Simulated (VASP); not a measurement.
# AlCu, energy along a vibration (SMASS = -2): which settings are enough?

AlCu, Pm-3m (no. 221), atoms displaced along the mode, 2 atoms in the cell. R2SCAN, energy along a line of displacements; PAW potentials Cu, Al (PBE set). VASP 6.6.1.

Wanted: harmonic frequency within 1 %.

Space group without the displacement: Pm-3m (no. 221); Mode: optical mode at Gamma along [111]; Step along the mode (Å): 0.02.

POSCAR:
```
AlCu
1.0
    2.9975090000      0.0000000000      0.0000000000
    0.0000000000      2.9975090000      0.0000000000
    0.0000000000      0.0000000000      2.9975090000
Cu Al
1 1
Direct
    0.4954074398      0.4954074398      0.4954074398
    0.0108162414      0.0108162414      0.0108162414

    0.0034415602   0.0034415602   0.0034415602
   -0.0081054452  -0.0081054452  -0.0081054452
```

The series start from k mesh: 6 × 6 × 6; Cutoff (eV): 390; Step along the mode (Å): 0.02; Electronic threshold (eV): 1e-7. Each series keeps the choices made before it, and each single choice may use up half of a tolerance.

## k mesh

| k mesh | Harmonic frequency (THz) | Time (s) |
|---|---|---|
| 3 × 3 × 3 | 7.42 | 49 |
| 4 × 4 × 4 | 7.318 | 74 |
| 5 × 5 × 5 | 7.064 | 110 |
| 6 × 6 × 6 | 7.139 | 166 |
| 8 × 8 × 8 | 7.132 | 345 |
| 10 × 10 × 10 | 7.062 | 621 |
| 13 × 13 × 13 (reference) | 7.15 | 1388 |

Chosen: 13 × 13 × 13; the next looser run is off by more than half of the tolerance, so convergence isn't shown beyond this value.

## Cutoff (eV)

| Cutoff (eV) | Harmonic frequency (THz) | Time (s) |
|---|---|---|
| 210 | 6.845 | 509 |
| 260 | 7.282 | 733 |
| 300 | 6.988 | 1109 |
| 340 | 6.966 | 1112 |
| 390 | 7.15 | 1388 |
| 450 (reference) | 7.274 | 2238 |

Chosen: 450; the next looser run is off by more than half of the tolerance, so convergence isn't shown beyond this value.

A joint check of all choices isn't shown.

## The input

INCAR:
```
METAGGA  = R2SCAN         # meta-GGA
LMIXTAU  = True         
PREC     = Accurate       # precision mode
ENCUT    = 450            # plane-wave cutoff, eV
EDIFF    = 1E-7           # SCF threshold, eV
ALGO     = Normal         # electronic algorithm
LREAL    = False          # projectors in reciprocal space
LASPH    = True           # aspherical terms in the spheres
ISMEAR   = 1              # smearing method
SIGMA    = 0.15           # smearing width, eV
ISYM     = 0            
LWAVE    = False          # write WAVECAR
LCHARG   = False          # write CHGCAR
IBRION   = 0              # ionic algorithm
SMASS    = -2           
POTIM    = 1              # step
NSW      = 9              # ionic steps
NELMIN   = 4            
IWAVPR   = 11           
KPAR     = 2             
```

KPOINTS:
```
Automatic mesh
0
Gamma
  13 13 13
  0 0 0
```

Commands:
```
cat potpaw_PBE.64/Cu/POTCAR potpaw_PBE.64/Al/POTCAR > POTCAR
mpirun -np 2 vasp_std > vasp.out
```

Limits: NELMIN = 4 forces that many electronic steps, so a loose EDIFF looks better here than it is.

The chosen input took VASP 6.6.1 2238 s on 2 cores (AMD EPYC 7R13 (Zen 3)), a shared host.

## An input that fails: electronic threshold far too loose

It runs to its end, but against the unchanged starting input it is off by 78 % in the harmonic frequency.

Changes against the starting input:
```
- EDIFF = 1e-07
- NELMIN = 4
+ EDIFF = 0.1
```
